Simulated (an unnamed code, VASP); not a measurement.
**SrFe2As2 in two plane-wave programs**

One calculation is typed for both programs; each brings its own data sets and cutoff. How far apart do they land? The cell is taken from a series of VASP runs on this material, whose earlier steps may have relaxed, scaled or displaced it; both programs get it as it stands.

Main program and level: unnamed code; plane waves, with VASP 6.6.1 beside it; relaxation of cell and atoms at PBEsol.

## 1. The structure

Symmetry: I4/mmm, No. 139, tetragonal system. The conventional cell has a = 3.936 Å, b = 3.936 Å, c = 11.203 Å, α = 90.00°, β = 90.00°, γ = 90.00°. Sr has 8 As at 3.23 Å and 8 Fe at 3.42 Å nearest. As has 4 Fe at 2.29 Å and 4 Sr at 3.23 Å and 1 As at 3.27 Å nearest. Nearest to Fe lie 4 As at 2.29 Å and 4 Fe at 2.78 Å and 4 Sr at 3.42 Å. Farther neighbours are not listed. That group holds within 0.01 Å; judged at 0.001 Å it is Fmmm (No. 69).

As a file:

```cif
data_structure
_symmetry_space_group_name_H-M 'P 1'
_symmetry_Int_Tables_number 1
_cell_length_a 6.2545
_cell_length_b 6.2550
_cell_length_c 3.9358
_cell_angle_alpha 71.655
_cell_angle_beta 71.668
_cell_angle_gamma 36.677
_cell_volume 86.77
loop_
_atom_site_label
_atom_site_type_symbol
_atom_site_fract_x
_atom_site_fract_y
_atom_site_fract_z
_atom_site_occupancy
Sr1 Sr 0.00000 0.00000 0.00000 1
As2 As 0.64582 0.64582 0.35418 1
As3 As 0.35418 0.35418 0.64582 1
Fe4 Fe 0.25000 0.25000 0.25000 1
Fe5 Fe 0.75000 0.75000 0.75000 1
```

## 2. VASP: relaxation of cell and atoms, PBEsol

The relaxed volume is the usual yardstick between codes: its relative difference is about their pressure difference at one cell divided by the bulk modulus.

Lines of VASP's logs that name or quote its potential files are left out.

INCAR

```
SYSTEM = SrFe2As2
PREC = Accurate
ENCUT = 450
EDIFF = 1E-06
NELM = 100
ISMEAR = 1
SIGMA = 0.15
LREAL = .FALSE.
ALGO = Normal
GGA = PS
NBANDS = 26
ISPIN = 2
MAGMOM = 0 0 0 3 -3
LASPH = .TRUE.
LMAXMIX = 4
LORBIT = 11
LWAVE = .FALSE.
LCHARG = .FALSE.
KPAR = 8
IBRION = 2
NSW = 50
ISIF = 3
EDIFFG = -0.006
```

POSCAR

```
SrFe2As2
1.0
    0.0000000000      2.7825308525      5.6014962026
    2.7836011424      0.0000000000      5.6014962026
    2.7836011424      2.7825308525      0.0000000000
Sr As Fe
1 2 2
Direct
    0.0000000000      0.0000000000      0.0000000000
    0.6458229775      0.6458229775      0.3541770225
    0.3541770225      0.3541770225      0.6458229775
    0.2500000000      0.2500000000      0.2500000000
    0.7500000000      0.7500000000      0.7500000000
```

KPOINTS

```
Automatic mesh
0
Gamma
8 8 8
0 0 0
```

Potentials, in the order of the species: Sr_sv, As and Fe (PBE family, release 64).

Command:

```sh
$ mpirun -np 8 vasp_std
```

Numbers of over 12 decimals in the logs are rounded to 6 here.

Log:

```text
[banner, memory and clock lines left out]
running    8 mpi-ranks, on    1 nodes
 distrk:  each k-point on    1 cores,    8 groups
 distr:  one band on    1 cores,    1 groups

 POSCAR found type information on POSCAR SrAsFe
 POSCAR found :  3 types and       5 ions
|                                                                             |
|           W    W    AA    RRRRR   N    N  II  N    N   GGGG   !!!           |
|           W    W   A  A   R    R  NN   N  II  NN   N  G    G  !!!           |
|           W    W  A    A  R    R  N N  N  II  N N  N  G       !!!           |
|           W WW W  AAAAAA  RRRRR   N  N N  II  N  N N  G  GGG   !            |
|           WW  WW  A    A  R   R   N   NN  II  N   NN  G    G                |
|           W    W  A    A  R    R  N    N  II  N    N   GGGG   !!!           |
|                                                                             |
|     For optimal performance we recommend to set                             |
|       NCORE = 2 up to number-of-cores-per-socket                            |
|     NCORE specifies how many cores store one orbital (NPAR=cpu/NCORE).      |
|     This setting can greatly improve the performance of VASP for DFT.       |
|     The default, NCORE=1 might be grossly inefficient on modern             |
|     multi-core architectures or massively parallel machines. Do your        |
|     Unfortunately you need to use the default for GW and RPA                |
|     calculations (for HF NCORE is supported but not extensively tested      |
|     yet).                                                                   |
|                                                                             |

|                                                                             |
|               ----> ADVICE to this user running VASP <----                  |
|                                                                             |
|     You enforced a specific xc type in the INCAR file but a different       |
|     [... a line on the potential file left out ...]
|     I HOPE YOU KNOW WHAT YOU ARE DOING!                                     |
|                                                                             |

 LDA part: xc-table for (Slater+PW92), standard interpolation
 POSCAR, INCAR and KPOINTS ok, starting setup
 FFT: planning ... GRIDC
 FFT: planning ... GRID_SOFT
 FFT: planning ... GRID
 WAVECAR not read
 entering main loop
       N       E                     dE             d eps       ncg     rms          rms(c)
DAV:   1     0.262709122682E+03    0.26271E+03   -0.14358E+04  9880   0.127E+03
DAV:   2    -0.127383817462E+02   -0.27545E+03   -0.26374E+03  9884   0.319E+02
DAV:   3    -0.347213851858E+02   -0.21983E+02   -0.21291E+02 12758   0.997E+01
DAV:   4    -0.358059580708E+02   -0.10846E+01   -0.10758E+01 16572   0.209E+01
DAV:   5    -0.358451024805E+02   -0.39144E-01   -0.39096E-01 14684   0.305E+00    0.305E+01
DAV:   6    -0.433650635750E+02   -0.75200E+01   -0.80378E+01 14348   0.109E+02    0.339E+01
DAV:   7    -0.327153310781E+02    0.10650E+02   -0.50931E+01 13078   0.998E+01    0.989E+00
DAV:   8    -0.330221106908E+02   -0.30678E+00   -0.47195E+00 12122   0.104E+01    0.725E+00
DAV:   9    -0.328744883777E+02    0.14762E+00   -0.73339E-01 15426   0.859E+00    0.312E+00
DAV:  10    -0.328777795540E+02   -0.32912E-02   -0.70697E-02 16340   0.201E+00    0.186E+00
DAV:  11    -0.328776031928E+02    0.17636E-03   -0.21689E-02 15784   0.151E+00    0.364E-01
DAV:  12    -0.328788493320E+02   -0.12461E-02   -0.68081E-03 15758   0.840E-01    0.336E-01
DAV:  13    -0.328789235580E+02   -0.74226E-04   -0.30576E-04 11014   0.125E-01    0.325E-01
DAV:  14    -0.328792074019E+02   -0.28384E-03   -0.35286E-04 15656   0.196E-01    0.341E-01
DAV:  15    -0.328805520067E+02   -0.13446E-02   -0.94037E-03 15212   0.114E+00    0.335E-01
DAV:  16    -0.328814888441E+02   -0.93684E-03   -0.91844E-03 15284   0.104E+00    0.348E-01
DAV:  17    -0.328815609077E+02   -0.72064E-04   -0.33223E-04 10720   0.122E-01    0.315E-01
DAV:  18    -0.328818617045E+02   -0.30080E-03   -0.15001E-03 15324   0.448E-01    0.276E-01
DAV:  19    -0.328825443846E+02   -0.68268E-03   -0.20591E-02 15110   0.164E+00    0.989E-02
DAV:  20    -0.328827590933E+02   -0.21471E-03   -0.45311E-03 15592   0.654E-01    0.292E-02
DAV:  21    -0.328828064855E+02   -0.47392E-04   -0.11637E-03 15564   0.370E-01    0.221E-02
DAV:  22    -0.328828099849E+02   -0.34994E-05   -0.11962E-03 15198   0.391E-01    0.813E-03
DAV:  23    -0.328828166825E+02   -0.66976E-05   -0.49413E-05 14194   0.739E-02    0.823E-03
[...]
DAV:   7    -0.328827173745E+02   -0.23898E-06   -0.26884E-06  7602   0.138E-02
   3 F= -.32882717E+02 E0= -.32882855E+02  d E =0.100146E-03  mag=    -0.0000
[... from here on, the cycles between the ionic steps are left out ...]
   4 F= -.32882819E+02 E0= -.32882960E+02  d E =-.132293E-05  mag=    -0.0000
   5 F= -.32882822E+02 E0= -.32882962E+02  d E =-.456202E-05  mag=    -0.0000
   6 F= -.32882823E+02 E0= -.32882962E+02  d E =-.571293E-05  mag=    -0.0000
   7 F= -.32882809E+02 E0= -.32882952E+02  d E =0.139684E-04  mag=    -0.0000
   8 F= -.32882813E+02 E0= -.32882955E+02  d E =0.104794E-04  mag=    -0.0000
   9 F= -.32882818E+02 E0= -.32882959E+02  d E =0.556891E-05  mag=    -0.0000
  10 F= -.32882820E+02 E0= -.32882961E+02  d E =0.303946E-05  mag=     0.0000
  11 F= -.32882821E+02 E0= -.32882962E+02  d E =0.202644E-05  mag=    -0.0000
  12 F= -.32882823E+02 E0= -.32882962E+02  d E =0.403045E-06  mag=    -0.0000
  13 F= -.32882822E+02 E0= -.32882962E+02  d E =0.163610E-05  mag=    -0.0000
  14 F= -.32882822E+02 E0= -.32882961E+02  d E =0.166666E-05  mag=    -0.0000
  15 F= -.32882821E+02 E0= -.32882962E+02  d E =0.177881E-05  mag=    -0.0000
  16 F= -.32882826E+02 E0= -.32882968E+02  d E =-.497741E-05  mag=    -0.0000
 ZBRENT: can't locate minimum, use default step
 trial-energy change:   -0.000005  1 .order   -0.000006   -0.000006   -0.000006
 step:   0.9596(harm=  0.9596)  dis= 0.00031  next Energy=   -32.882847 (dE=-0.256E-04)
 bond charge predicted
       N       E                     dE             d eps       ncg     rms          rms(c)
DAV:   1    -0.328828996347E+02   -0.72601E-04   -0.14994E-03 10590   0.419E-01    0.827E-02
DAV:   2    -0.328830442979E+02   -0.14466E-03   -0.13880E-03 14442   0.486E-01    0.127E-01
DAV:   3    -0.328828298780E+02    0.21442E-03   -0.69023E-04 14394   0.346E-01    0.212E-02
DAV:   4    -0.328828250092E+02    0.48687E-05   -0.45675E-05 14362   0.383E-02    0.208E-02
DAV:   5    -0.328828247847E+02    0.22449E-06   -0.14052E-06  9740   0.821E-03
  17 F= -.32882825E+02 E0= -.32882971E+02  d E =-.333066E-05  mag=     0.0000
 curvature:  -0.74 expect dE=-0.274E-05 dE for cont linesearch -0.778E-07
 trial: gam= 0.08865 g(F)=  0.244E-05 g(S)=  0.128E-05 ort = 0.159E-05 (trialstep = 0.384E+00)
 search vector abs. value=  0.419E-05
 reached required accuracy - stopping structural energy minimisation
```

OUTCAR, selected parts (step 2):

```text
ion  position               nearest neighbor table
   1  0.000  0.000  0.000-   2 3.23   2 3.23   3 3.23   3 3.23   2 3.23   3 3.23   3 3.23   2 3.23
                             5 3.42   4 3.42   5 3.42   5 3.42   4 3.42   5 3.42   4 3.42   4 3.42
   2  0.646  0.646  0.354-   4 2.29   5 2.29   5 2.29   4 2.29   1 3.23   1 3.23   1 3.23   1 3.23
                             1 3.97
   3  0.354  0.354  0.646-   4 2.29   4 2.29   5 2.29   5 2.29   1 3.23   1 3.23   1 3.23   1 3.23
                             1 3.97
   4  0.250  0.250  0.250-   3 2.29   3 2.29   2 2.29   2 2.29   5 2.78   5 2.78   5 2.78   5 2.78
                             1 3.42   1 3.42   1 3.42   1 3.42
   5  0.750  0.750  0.750-   3 2.29   2 2.29   2 2.29   3 2.29   4 2.78   4 2.78   4 2.78   4 2.78
                             1 3.42   1 3.42   1 3.42   1 3.42

  LATTYP: Found a face centered orthorhombic cell.
 ALAT       =     5.5650617050
 B/A-ratio  =     1.0003846462
 C/A-ratio  =     2.0130940139

 Subroutine GETGRP returns: Found  8 space group operations
 (whereof  8 operations were pure point group operations)

The static configuration has the point symmetry D_2h.

 Found     95 irreducible k-points:

   k-points           NKPTS =     95   k-points in BZ     NKDIM =     95   number of bands    NBANDS=     26

   dimension x,y,z NGX =    48 NGY =   48 NGZ =   28
   dimension x,y,z NGXF=    96 NGYF=   96 NGZF=   56

   ENCUT  =  450.0 eV  33.07 Ry    5.75 a.u.  10.82 10.82  6.81*2*pi/ulx,y,z

   NELECT =      36.0000    total number of electrons

 k-points in reciprocal lattice and weights: Automatic mesh
   0.00000000  0.00000000  0.00000000       0.002
   0.12500000  0.00000000 -0.00000000       0.016
   0.25000000  0.00000000 -0.00000000       0.016
   0.37500000  0.00000000  0.00000000       0.016
   0.50000000  0.00000000 -0.00000000       0.008
   0.12500000  0.12500000  0.00000000       0.004
   0.25000000  0.12500000 -0.00000000       0.016
   0.37500000  0.12500000  0.00000000       0.016
   0.50000000  0.12500000  0.00000000       0.016
[...]
-0.12500000  0.37500000  0.50000000       0.004
   0.00000000  0.50000000  0.50000000       0.002

 average (electrostatic) potential at core
       1 -35.3160       2 -48.8009       3 -48.8009       4 -43.1317       5 -43.1317

 E-fermi :   5.5704

 spin component 1
 k-point     1 :       0.0000    0.0000    0.0000
  band No.  band energies     occupation
    ...
     14       4.8318      1.00000
     15       4.8975      1.00000
     16       5.3650      1.03284
     17       5.4337      1.01323
     18       5.4338      1.01317
     19       6.0954     -0.00000
     20       6.2508     -0.00000
     21       8.1740     -0.00000
     22       8.1740     -0.00000
     23       8.5940      0.00000
    ...

 k-point     2 :       0.1250    0.0000   -0.0000
  band No.  band energies     occupation
    ...
     14       4.7766      1.00000
     15       4.9279      1.00000
     16       5.2628      1.00678
     17       5.3146      1.01832
     18       5.3399      1.02600
     19       6.1823     -0.00000
     20       6.2160     -0.00000
     21       7.8909     -0.00000
     22       7.9217     -0.00000
     23       9.3426      0.00000
    ...

 k-point     3 :       0.2500    0.0000   -0.0000
  band No.  band energies     occupation
    ...
     14       4.6466      1.00000
     15       4.9406      1.00000
     16       4.9883      1.00000
     17       5.0251      1.00000
     18       5.1957      1.00117
     19       6.0128     -0.00012
     20       6.5043     -0.00000
     21       7.4715     -0.00000
     22       8.3740     -0.00000
     23       8.7889      0.00000
    ...

 k-point     4 :       0.3750    0.0000    0.0000
  band No.  band energies     occupation
    ...
     14       4.4765      1.00000
     15       4.6333      1.00000
     16       4.6345      1.00000
     17       4.8527      1.00000
     18       5.0536      1.00001
     19       6.2008     -0.00000
     20       6.6578     -0.00000
     21       7.5138     -0.00000
     22       7.8167     -0.00000
     23       9.2377      0.00000
    ...

 k-point     5 :       0.5000    0.0000   -0.0000
  band No.  band energies     occupation
    ...
     14       4.2430      1.00000
     15       4.3953      1.00000
     16       4.4210      1.00000
     17       4.8104      1.00000
     18       4.9601      1.00000
     19       6.6215     -0.00000
     20       6.7087     -0.00000
     21       7.0337     -0.00000
     22       7.8139     -0.00000
     23       9.1408      0.00000
    ...

 k-point     6 :       0.1250    0.1250    0.0000
  band No.  band energies     occupation
    ...
     14       4.7177      1.00000
     15       4.9290      1.00000
     16       5.3695      1.03374
     17       5.4598      0.97207
     18       5.4599      0.97203
     19       6.0954     -0.00000
     20       6.4254     -0.00000
     21       8.2218     -0.00000
     22       8.2219     -0.00000
     23       8.5347     -0.00000
    ...

  Total        0.0063444      0.0082539      0.0049492     -0.0000000      0.0000000      0.0000000
  in kB        0.1171570      0.1524180      0.0913926     -0.0000000      0.0000000      0.0000000
  external PRESSURE =       0.1203225 kB  Pullay stress =       0.0000000 kB

  energy-cutoff  :      450.00
  volume of cell :       86.76
      direct lattice vectors                 reciprocal lattice vectors
    -0.000000000  2.783256310  5.600016020    -0.179642788  0.179645690  0.089285459
     2.783301264  0.000000000  5.600016020     0.179642788 -0.179645690  0.089285459
     2.783301264  2.783256310  0.000000000     0.179642788  0.179645690 -0.089285459

 POSITION                                       TOTAL-FORCE (eV/Angst)
 -----------------------------------------------------------------------------------
      0.00000      0.00000      0.00000         0.000000      0.000000     -0.000000
      2.78330      2.78326      7.23311         0.000000      0.000000      0.005027
      2.78330      2.78326      3.96693         0.000000      0.000000     -0.005027
      1.39165      1.39163      2.80001        -0.000000     -0.000000     -0.000000
      4.17495      4.17488      8.40002         0.000000     -0.000000      0.000000
 -----------------------------------------------------------------------------------
    total drift:                                0.000000     -0.000000     -0.000000

  FREE ENERGIE OF THE ION-ELECTRON SYSTEM (eV)
  ---------------------------------------------------
  free  energy   TOTEN  =       -32.8828247847 eV

  energy  without entropy=      -32.8832635379  energy(sigma->0) =      -32.88297104

 reached required accuracy - stopping structural energy minimisation

 total charge
# of ion       s       p       d       tot
------------------------------------------
    1        2.009   5.749   0.264   8.022
    2        1.208   1.606   0.097   2.911
    3        1.208   1.606   0.097   2.911
    4        0.419   0.524   6.551   7.494
    5        0.419   0.524   6.551   7.494
--------------------------------------------------
tot          5.262  10.009  13.560  28.831

 magnetization (x)
# of ion       s       p       d       tot
------------------------------------------
    1        0.000   0.000   0.000   0.000
    2        0.000   0.000   0.000   0.000
    3        0.000   0.000   0.000   0.000
    4       -0.000  -0.000  -0.000  -0.000
    5        0.000   0.000   0.000   0.000
--------------------------------------------------
tot          0.000   0.000   0.000   0.000

[... 1 further part left out ...]
```

The run keeps the 8 symmetry operations of its start, so it cannot find a distortion of lower symmetry.

[end of part 1 of 2]

[Lines on the potential files, build, host, timing and source positions are cut from VASP's logs without a mark.]

[Logs are printed without paths, hosts, clocks, repeated set-up lines and the standing remarks that a program may print on its own settings, such as how far it seeks lower states.]

[Hosts, paths, dates, database ids (printed as entryN), source tags and the programs' standing remarks are cut or masked in the printed files.]
